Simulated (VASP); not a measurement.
# Mg5Zn (R32) in VASP: notebook

Mg5Zn is run at these levels: PBEsol; tasks: single point.

Everything below comes from runs of VASP 6.6.1. Logs are shortened: lines on timing, memory, paths and dates and some standing lists are left out, and cuts for length are marked.

## (1) The cell of the first run

The structure is trigonal, space group R32 (No. 155). Conventional cell: a = 5.461 Å, b = 5.461 Å, c = 15.430 Å, α = 90.00°, β = 90.00°, γ = 120.00°. Within 4.1 Å of Mg (site symmetry 2) lie 10 Mg at 3.12 to 3.21 Å and 2 Zn at 3.14 Å. Mg (site symmetry 3) has 9 Mg at 3.14 to 3.17 Å and 3 Zn at 3.15 Å within 4.1 Å. Within 4.1 Å of Zn (site symmetry 32) lie 12 Mg at 3.14 to 3.15 Å.

## (2) Single point, PBEsol

INCAR reads:

```
SYSTEM = Mg5Zn
  PREC = Accurate
  ENCUT = 600
  EDIFF = 1E-6
  ISMEAR = 0
  SIGMA = 0.15
  LREAL = .False.
  LASPH = .True.
  NELM = 120
  ALGO = Normal
  ISIF = 2
  LWAVE = .False.
  LCHARG = .False.
  GGA = PS
  NBANDS = 20
  GGA_COMPAT = .False.
```

KPOINTS reads:

```
Automatic mesh
0
Gamma
  5 5 5
  0 0 0
```

POSCAR reads:

```
Mg5Zn
1.0
    2.7306342611      1.5765324305      5.1433488243
   -2.7306342611      1.5765324305      5.1433488243
    0.0000000000     -3.1530648610      5.1433488243
Mg Zn
5 1
Direct
    0.3397926900      0.0000000000      0.6602073100
    0.8332979600      0.8332979600      0.8332979600
    0.0000000000      0.6602073100      0.3397926900
    0.6602073100      0.3397926900      0.0000000000
    0.1667020400      0.1667020400      0.1667020400
    0.5000000000      0.5000000000      0.5000000000
```

Potentials or basis: VASP PAW PBE potentials, release 64 (Mg, Zn).

The run is started by

```bash
cat potpaw_PBE.64/Mg/POTCAR potpaw_PBE.64/Zn/POTCAR > POTCAR
mpirun -np 1 vasp_std > vasp.out
```

OUTCAR:

```text
SYSTEM = Mg5Zn
   PREC = Accurate
   ENCUT = 600
   EDIFF = 1E-6
   ISMEAR = 0
   LREAL = .False.
   LASPH = .True.
   NELM = 120
   ISIF = 2
   GGA = PS

 ion  position               nearest neighbor table
   1  0.340  0.000  0.660-   3 3.12   3 3.12   4 3.12   4 3.12   2 3.14   5 3.14   6 3.14   6 3.14
                             2 3.17   5 3.17   4 3.21   3 3.21
   2  0.833  0.833  0.833-   1 3.14   3 3.14   4 3.14   6 3.15   6 3.15   6 3.15   5 3.15   5 3.15
                             5 3.15   4 3.17   1 3.17   3 3.17
   3  0.000  0.660  0.340-   1 3.12   1 3.12   4 3.12   4 3.12   5 3.14   2 3.14   6 3.14   6 3.14
                             5 3.17   2 3.17   4 3.21   1 3.21
   4  0.660  0.340  0.000-   1 3.12   3 3.12   3 3.12   1 3.12   2 3.14   5 3.14   6 3.14   6 3.14
                             2 3.17   5 3.17   3 3.21   1 3.21
   5  0.167  0.167  0.167-   3 3.14   1 3.14   4 3.14   6 3.15   6 3.15   6 3.15   2 3.15   2 3.15
                             2 3.15   4 3.17   3 3.17   1 3.17
   6  0.500  0.500  0.500-   1 3.14   3 3.14   1 3.14   3 3.14   4 3.14   4 3.14   5 3.15   2 3.15
                             2 3.15   5 3.15   2 3.15   5 3.15

  LATTYP: Found a trigonal (rhomboedric) cell.
 ALAT       =     6.0328977366
 COS(alpha) =     0.5902630409

  Lattice vectors:

 A1 = (   2.7306342611,   1.5765324305,   5.1433488243)
 A2 = (  -2.7306342611,   1.5765324305,   5.1433488243)
 A3 = (   0.0000000000,  -3.1530648610,   5.1433488243)

Analysis of symmetry for initial positions (statically):
=====================================================================
 Subroutine PRICEL returns:
 Original cell was already a primitive cell.

 Routine SETGRP: Setting up the symmetry group for a
 trigonal (rhombohedral) supercell.

 Subroutine GETGRP returns: Found  6 space group operations
 (whereof  6 operations were pure point group operations)
 out of a pool of 12 trial point group operations.

The static configuration has the point symmetry D_3 .

Analysis of symmetry for dynamics (positions and initial velocities):
=====================================================================
 Subroutine PRICEL returns:
 Original cell was already a primitive cell.

 Routine SETGRP: Setting up the symmetry group for a
 trigonal (rhombohedral) supercell.

 Subroutine GETGRP returns: Found  6 space group operations
 (whereof  6 operations were pure point group operations)
 out of a pool of 12 trial point group operations.

The dynamic configuration has the point symmetry D_3 .

 Subroutine INISYM returns: Found  6 space group operations
 (whereof  6 operations are pure point group operations),
 and found     1 'primitive' translations

----------------------------------------------------------------------------------------

                                     Primitive cell

  volume of cell :     132.8506

  direct lattice vectors                    reciprocal lattice vectors
     2.730634261  1.576532430  5.143348824     0.183107642  0.105717246  0.064808619
    -2.730634261  1.576532430  5.143348824    -0.183107642  0.105717246  0.064808619
     0.000000000 -3.153064861  5.143348824     0.000000000 -0.211434492  0.064808619

  length of vectors
     6.032897737  6.032897737  6.032897740     0.221144074  0.221144074  0.221144074

  position of ions in fractional coordinates (direct lattice)
     0.339792690  0.000000000  0.660207310
     0.833297960  0.833297960  0.833297960
     0.000000000  0.660207310  0.339792690
     0.660207310  0.339792690  0.000000000
     0.166702040  0.166702040  0.166702040
     0.500000000  0.500000000  0.500000000

  ion indices of the primitive-cell ions
   primitive index   ion index
                 1           1
                 2           2
                 3           3
                 4           4
                 5           5
                 6           6

----------------------------------------------------------------------------------------

 KPOINTS: Automatic mesh

Automatic generation of k-mesh.
 Grid dimensions read from file:
 generate k-points for:    5    5    5

 Generating k-lattice:

  Cartesian coordinates                     Fractional coordinates (reciprocal lattice)
     0.036621528  0.021143449  0.012961724     0.200000000 -0.000000000 -0.000000000
    -0.036621528  0.021143449  0.012961724    -0.000000000  0.200000000 -0.000000000
     0.000000000 -0.042286898  0.012961724    -0.000000000 -0.000000000  0.200000000

  Length of vectors
     0.044228815  0.044228815  0.044228815

  Shift w.r.t. Gamma in fractional coordinates (k-lattice)
     0.000000000  0.000000000  0.000000000

 Subroutine IBZKPT returns following result:
 ===========================================

 Found     19 irreducible k-points:

 Following reciprocal coordinates:
            Coordinates               Weight
  0.000000  0.000000  0.000000      1.000000
  0.200000 -0.000000 -0.000000      6.000000
  0.400000 -0.000000 -0.000000      6.000000
  0.200000  0.200000 -0.000000      6.000000
  0.400000  0.200000 -0.000000     12.000000
 -0.400000  0.200000  0.000000     12.000000
[... 11 lines left out ...]
  0.400000  0.400000  0.400000      2.000000
 -0.400000  0.400000  0.400000      6.000000
   k-points           NKPTS =     19   k-points in BZ     NKDIM =     19   number of bands    NBANDS=     20
   number of dos      NEDOS =    301   number of ions     NIONS =      6
   total plane-waves  NPLWV = 110592
   dimension x,y,z NGX =    48 NGY =   48 NGZ =   48
   dimension x,y,z NGXF=    96 NGYF=   96 NGZF=   96
   ions per type =               5   1
   NGX,Y,Z   is equivalent  to a cutoff of  13.23, 13.23, 13.23 a.u.
   NGXF,Y,Z  is equivalent  to a cutoff of  26.45, 26.45, 26.45 a.u.
 SYSTEM =  Mg5Zn
   PREC   = accura    normal or accurate (medium, high low for compatibility)
   ISTART =      0    job   : 0-new  1-cont  2-samecut
   ICHARG =      2    charge: 1-file 2-atom 10-const
   ISPIN  =      1    spin polarized calculation?
   LNONCOLLINEAR =      F non collinear calculations
   LSORBIT =      F    spin-orbit coupling
   LASPH  =      T    aspherical Exc in radial PAW
   ENCUT  =  600.0 eV  44.10 Ry    6.64 a.u.  12.05 12.05 12.05*2*pi/ulx,y,z
   NELM   =    120;   NELMIN=  2; NELMDL= -5     # of ELM steps
   EDIFF  = 0.1E-05   stopping-criterion for ELM
   LREAL  =      F    real-space projection
   EDIFFG = 0.1E-04   stopping-criterion for IOM
   NSW    =      0    number of steps for IOM
   IBRION =     -1    ionic relax: 0-MD 1-quasi-New 2-CG
   NFREE  =      0    steps in history (QN), initial steepest desc. (CG)
   ISIF   =      2    stress and relaxation
   ISYM   =      2    0-nonsym 1-usesym 2-fastsym
   POTIM  = 0.5000    time-step for ionic-motion
   TEBEG  =    0.0;   TEEND  =   0.0 temperature during run
   PSTRESS=    0.0 pullay stress
   NELECT =      22.0000    total number of electrons
   NUPDOWN=      -1.0000    fix difference up-down
   EMIN   =  10.00;   EMAX   =-10.00  energy-range for DOS
   EFERMI =   0.00;   METHOD = LEGACY
   ISMEAR =     0;   SIGMA  =   0.15  broadening in eV -4-tet -1-fermi 0-gaus
   EFERMI_NEDOS =   21; number of points for ismear=-14 and -15
   IALGO  =     38    algorithm
   IMIX   =      4    mixing-type and parameters
     AMIX     =   0.40;   BMIX     =  1.00
     AMIX_MAG =   1.60;   BMIX_MAG =  1.00
  volume/ion in A,a.u.               =      22.14       149.42
  Fermi-wavevector in a.u.,A,eV,Ry     =   0.899003  1.698869 10.996317  0.808206
  Thomas-Fermi vector in A             =   2.021783
   LORBIT       =      0    0 simple, 1 ext, 2 COOP (PROOUT), +10 PAW based schemes
   GGA     = PS    functional components
   LHFCALC =     F    Hartree Fock is set to
   AEXX    =    0.0000 exact exchange contribution
   IVDW    =     0    specifies the selected vdW correction
   LEPSILON=     F    determine dielectric tensor
   LRPA    =     F    only Hartree local field effects (RPA)
 non-spin polarized calculation
 Gauss-broadening in eV      SIGMA  =   0.15
  energy-cutoff  :      600.00
  volume of cell :      132.85
 maximum number of plane-waves:      4454
   NGX = 25   NGY = 25   NGZ = 25

 number of electron      21.9999999 magnetization

 Free energy of the ion-electron system (eV)
  ---------------------------------------------------
  ext. energy  EPLUGINS =         0.00000000
  ---------------------------------------------------
  free energy    TOTEN  =       -10.12378075 eV

  energy without entropy =      -10.09043959  energy(sigma->0) =      -10.10711017

 E-fermi :   2.5257     XC(G=0):  -8.8474

 val. band max:        2.4946254317   @ k =   0.4000   0.2000  -0.0000
 cond. band min:       2.5470614433   @ k =  -0.4000   0.2000   0.2000
 fundamental gap:      0.0524360116
 Fermi energy:         2.5256971296

 k-point     1 :       0.0000    0.0000    0.0000
  band No.  band energies     occupation
      1      -4.8097      2.00000
      2      -4.5985      2.00000
      3      -4.5721      2.00000
      4      -4.5721      2.00000
      5      -4.5653      2.00000
      6      -4.5653      2.00000
[... 12 lines left out ...]
     19       5.0431      0.00000
     20       5.0431      0.00000

 k-point     2 :       0.2000   -0.0000   -0.0000
  band No.  band energies     occupation
      1      -4.5993      2.00000
      2      -4.5834      2.00000
      3      -4.5693      2.00000
      4      -4.5675      2.00000
      5      -4.5642      2.00000
      6      -4.5043      2.00000
[... 12 lines left out ...]
     19       6.6067      0.00000
     20       6.8929      0.00000

 k-point     3 :       0.4000   -0.0000   -0.0000
  band No.  band energies     occupation
      1      -4.5939      2.00000
      2      -4.5858      2.00000
      3      -4.5716      2.00000
      4      -4.5690      2.00000
      5      -4.5552      2.00000
      6      -3.6493      2.00000
[... 12 lines left out ...]
     19       8.4370      0.00000
     20       8.7680      0.00000

 k-point     4 :       0.2000    0.2000   -0.0000
  band No.  band energies     occupation
      1      -4.5956      2.00000
      2      -4.5789      2.00000
      3      -4.5734      2.00000
      4      -4.5669      2.00000
      5      -4.5633      2.00000
      6      -4.4346      2.00000
[... 12 lines left out ...]
     19       5.6394      0.00000
     20       7.9347      0.00000

 k-point     5 :       0.4000    0.2000   -0.0000
  band No.  band energies     occupation
      1      -4.5931      2.00000
      2      -4.5771      2.00000
      3      -4.5749      2.00000
      4      -4.5684      2.00000
      5      -4.5610      2.00000
      6      -3.7843      2.00000
[... 12 lines left out ...]
     19       7.7308      0.00000
     20       8.0450      0.00000
[... 238 lines left out ...]
      6      -2.9118      2.00000
[... 12 lines left out ...]
     19       8.5905      0.00000
     20       8.7861      0.00000

 k-point    17 :      -0.4000   -0.4000    0.2000
  band No.  band energies     occupation
      1      -4.5945      2.00000
      2      -4.5865      2.00000
      3      -4.5729      2.00000
      4      -4.5638      2.00000
      5      -4.5551      2.00000
      6      -2.7260      2.00000
[... 12 lines left out ...]
     19       7.8935      0.00000
     20       8.4298      0.00000

 k-point    18 :       0.4000    0.4000    0.4000
  band No.  band energies     occupation
      1      -4.6072      2.00000
      2      -4.5723      2.00000
      3      -4.5722      2.00000
      4      -4.5625      2.00000
      5      -4.5622      2.00000
      6      -3.9158      2.00000
[... 12 lines left out ...]
     19       6.5532      0.00000
     20       6.8794      0.00000

 k-point    19 :      -0.4000    0.4000    0.4000
  band No.  band energies     occupation
      1      -4.5984      2.00000
      2      -4.5755      2.00000
      3      -4.5711      2.00000
      4      -4.5663      2.00000
      5      -4.5629      2.00000
      6      -3.3926      2.00000
[... 12 lines left out ...]
     19       7.4116      0.00000
     20       7.8514      0.00000

------------------------ aborting loop because EDIFF is reached ----------------------------------------

  FORCE on cell =-STRESS in cart. coord.  units (eV):
  Direction    XX          YY          ZZ          XY          YZ          ZX
  --------------------------------------------------------------------------------------
  -------------------------------------------------------------------------------------
  Total       -2.1309815     -2.1309815     -1.9074273      0.0000000      0.0000000     -0.0000000
  in kB      -25.6996136    -25.6996138    -23.0035516      0.0000000      0.0000000     -0.0000000
  external PRESSURE =     -24.8009263 kB  Pullay stress =       0.0000000 kB

 VOLUME and BASIS-vectors are now :
 -----------------------------------------------------------------------------
  energy-cutoff  :      600.00
  volume of cell :      132.85
      direct lattice vectors                 reciprocal lattice vectors
     2.730634261  1.576532430  5.143348824     0.183107642  0.105717246  0.064808619
    -2.730634261  1.576532430  5.143348824    -0.183107642  0.105717246  0.064808619
     0.000000000 -3.153064861  5.143348824     0.000000000 -0.211434492  0.064808619

 POSITION                                       TOTAL-FORCE (eV/Angst)
 -----------------------------------------------------------------------------------
      0.92785     -1.54598      5.14335        -0.008051     -0.013946      0.000000
      0.00000      0.00000     12.85783         0.000000     -0.000000      0.038912
     -1.80278     -0.03055      5.14335        -0.008051      0.013946      0.000000
      0.87494      1.57653      5.14335         0.016103      0.000000      0.000000
      0.00000      0.00000      2.57222         0.000000     -0.000000     -0.038912
      0.00000      0.00000      7.71502         0.000000     -0.000000      0.000000
 -----------------------------------------------------------------------------------
    total drift:                                0.000000      0.000000     -0.000000

  FREE ENERGIE OF THE ION-ELECTRON SYSTEM (eV)
  ---------------------------------------------------
  free  energy   TOTEN  =       -10.1237807451 eV

  energy  without entropy=      -10.0904395855  energy(sigma->0) =      -10.10711017
```

Run time: 88 s. Hardware: 1 thread of Intel Xeon 8481C, shared host; peak memory 0.34 GiB.

What came out:

| Quantity | Value |
| --- | --- |
| Free energy | -10.1238 eV |
| Pressure | -2.5 GPa |
| Largest force | 0.039 eV/Å |
| Band gap on the k mesh | zero (bands 11 and 12 overlap by 1.27 eV) |

Forces in eV/Å, atoms in the order of the input:
```
Mg  -0.008 -0.014  0.000
Mg   0.000  0.000  0.039
Mg  -0.008  0.014  0.000
Mg   0.016  0.000  0.000
Mg   0.000  0.000 -0.039
Zn   0.000  0.000  0.000
```

Caveat: the PAW data sets were made with another functional, which shifts forces and pressure a little.

## (3) Single point, PBEsol

This run uses another cell than the first one, of 21.52 Å³/atom.

INCAR reads:

```
SYSTEM = Mg5Zn
PREC = Accurate
ENCUT = 600
EDIFF = 1E-6
ISMEAR = 0
SIGMA = 0.15
LREAL = .False.
LASPH = .True.
NELM = 120
ALGO = Normal
ISIF = 2
LWAVE = .False.
LCHARG = .False.
GGA = PS
NBANDS = 20
GGA_COMPAT = .False.
```

KPOINTS is that of step 2.

Changes to POSCAR since step 2:

```diff
@@ -2,5 +2,5 @@
 1.0
-    2.7306342611      1.5765324305      5.1433488243
-   -2.7306342611      1.5765324305      5.1433488243
-    0.0000000000     -3.1530648610      5.1433488243
+    2.7048720246      1.5616585963      5.0948237726
+   -2.7048720246      1.5616585963      5.0948237726
+    0.0000000000     -3.1233171927      5.0948237726
 Mg Zn
```

Potentials or basis: VASP PAW PBE potentials, release 64 (Mg, Zn).

The run is started by

```bash
cat potpaw_PBE.64/Mg/POTCAR potpaw_PBE.64/Zn/POTCAR > POTCAR
mpirun -np 1 vasp_std > vasp.out
```

Wall time 75 s (1 thread of Intel Xeon 8481C, shared host); peak memory 0.34 GiB.

It converged, with:

```yaml
Free_energy: -10.1704 eV
Pressure: -1.5 GPa
Largest_force: 0.046 eV/Å
Band_gap_on_the_k_mesh: zero (bands 11 and 12 overlap by 1.26 eV)
```

Forces in eV/Å, atoms in the order of the input:
```
Mg  -0.009 -0.016  0.000
Mg   0.000  0.000  0.046
Mg  -0.009  0.016  0.000
Mg   0.019  0.000  0.000
Mg   0.000  0.000 -0.046
Zn   0.000  0.000  0.000
```

Stress tensor (GPa, compression positive):
```
-1.59  0.00  0.00
 0.00 -1.59  0.00
 0.00  0.00 -1.41
```

Levels at points of the mesh, in eV from the Fermi level:
```csv
k point,band 7,band 8,band 9,band 10,band 11,band 12,band 13,band 14,band 15,band 16
"(0.00, 0.00, 0.00)",-1.87,-1.77,-0.23,-0.23,-0.23,-0.22,0.18,0.18,1.43,1.75
```

Caveat: the PAW data sets were made with another functional, which shifts forces and pressure a little.

The gap in the log of VASP goes by the Fermi energy; the results here count the filled bands.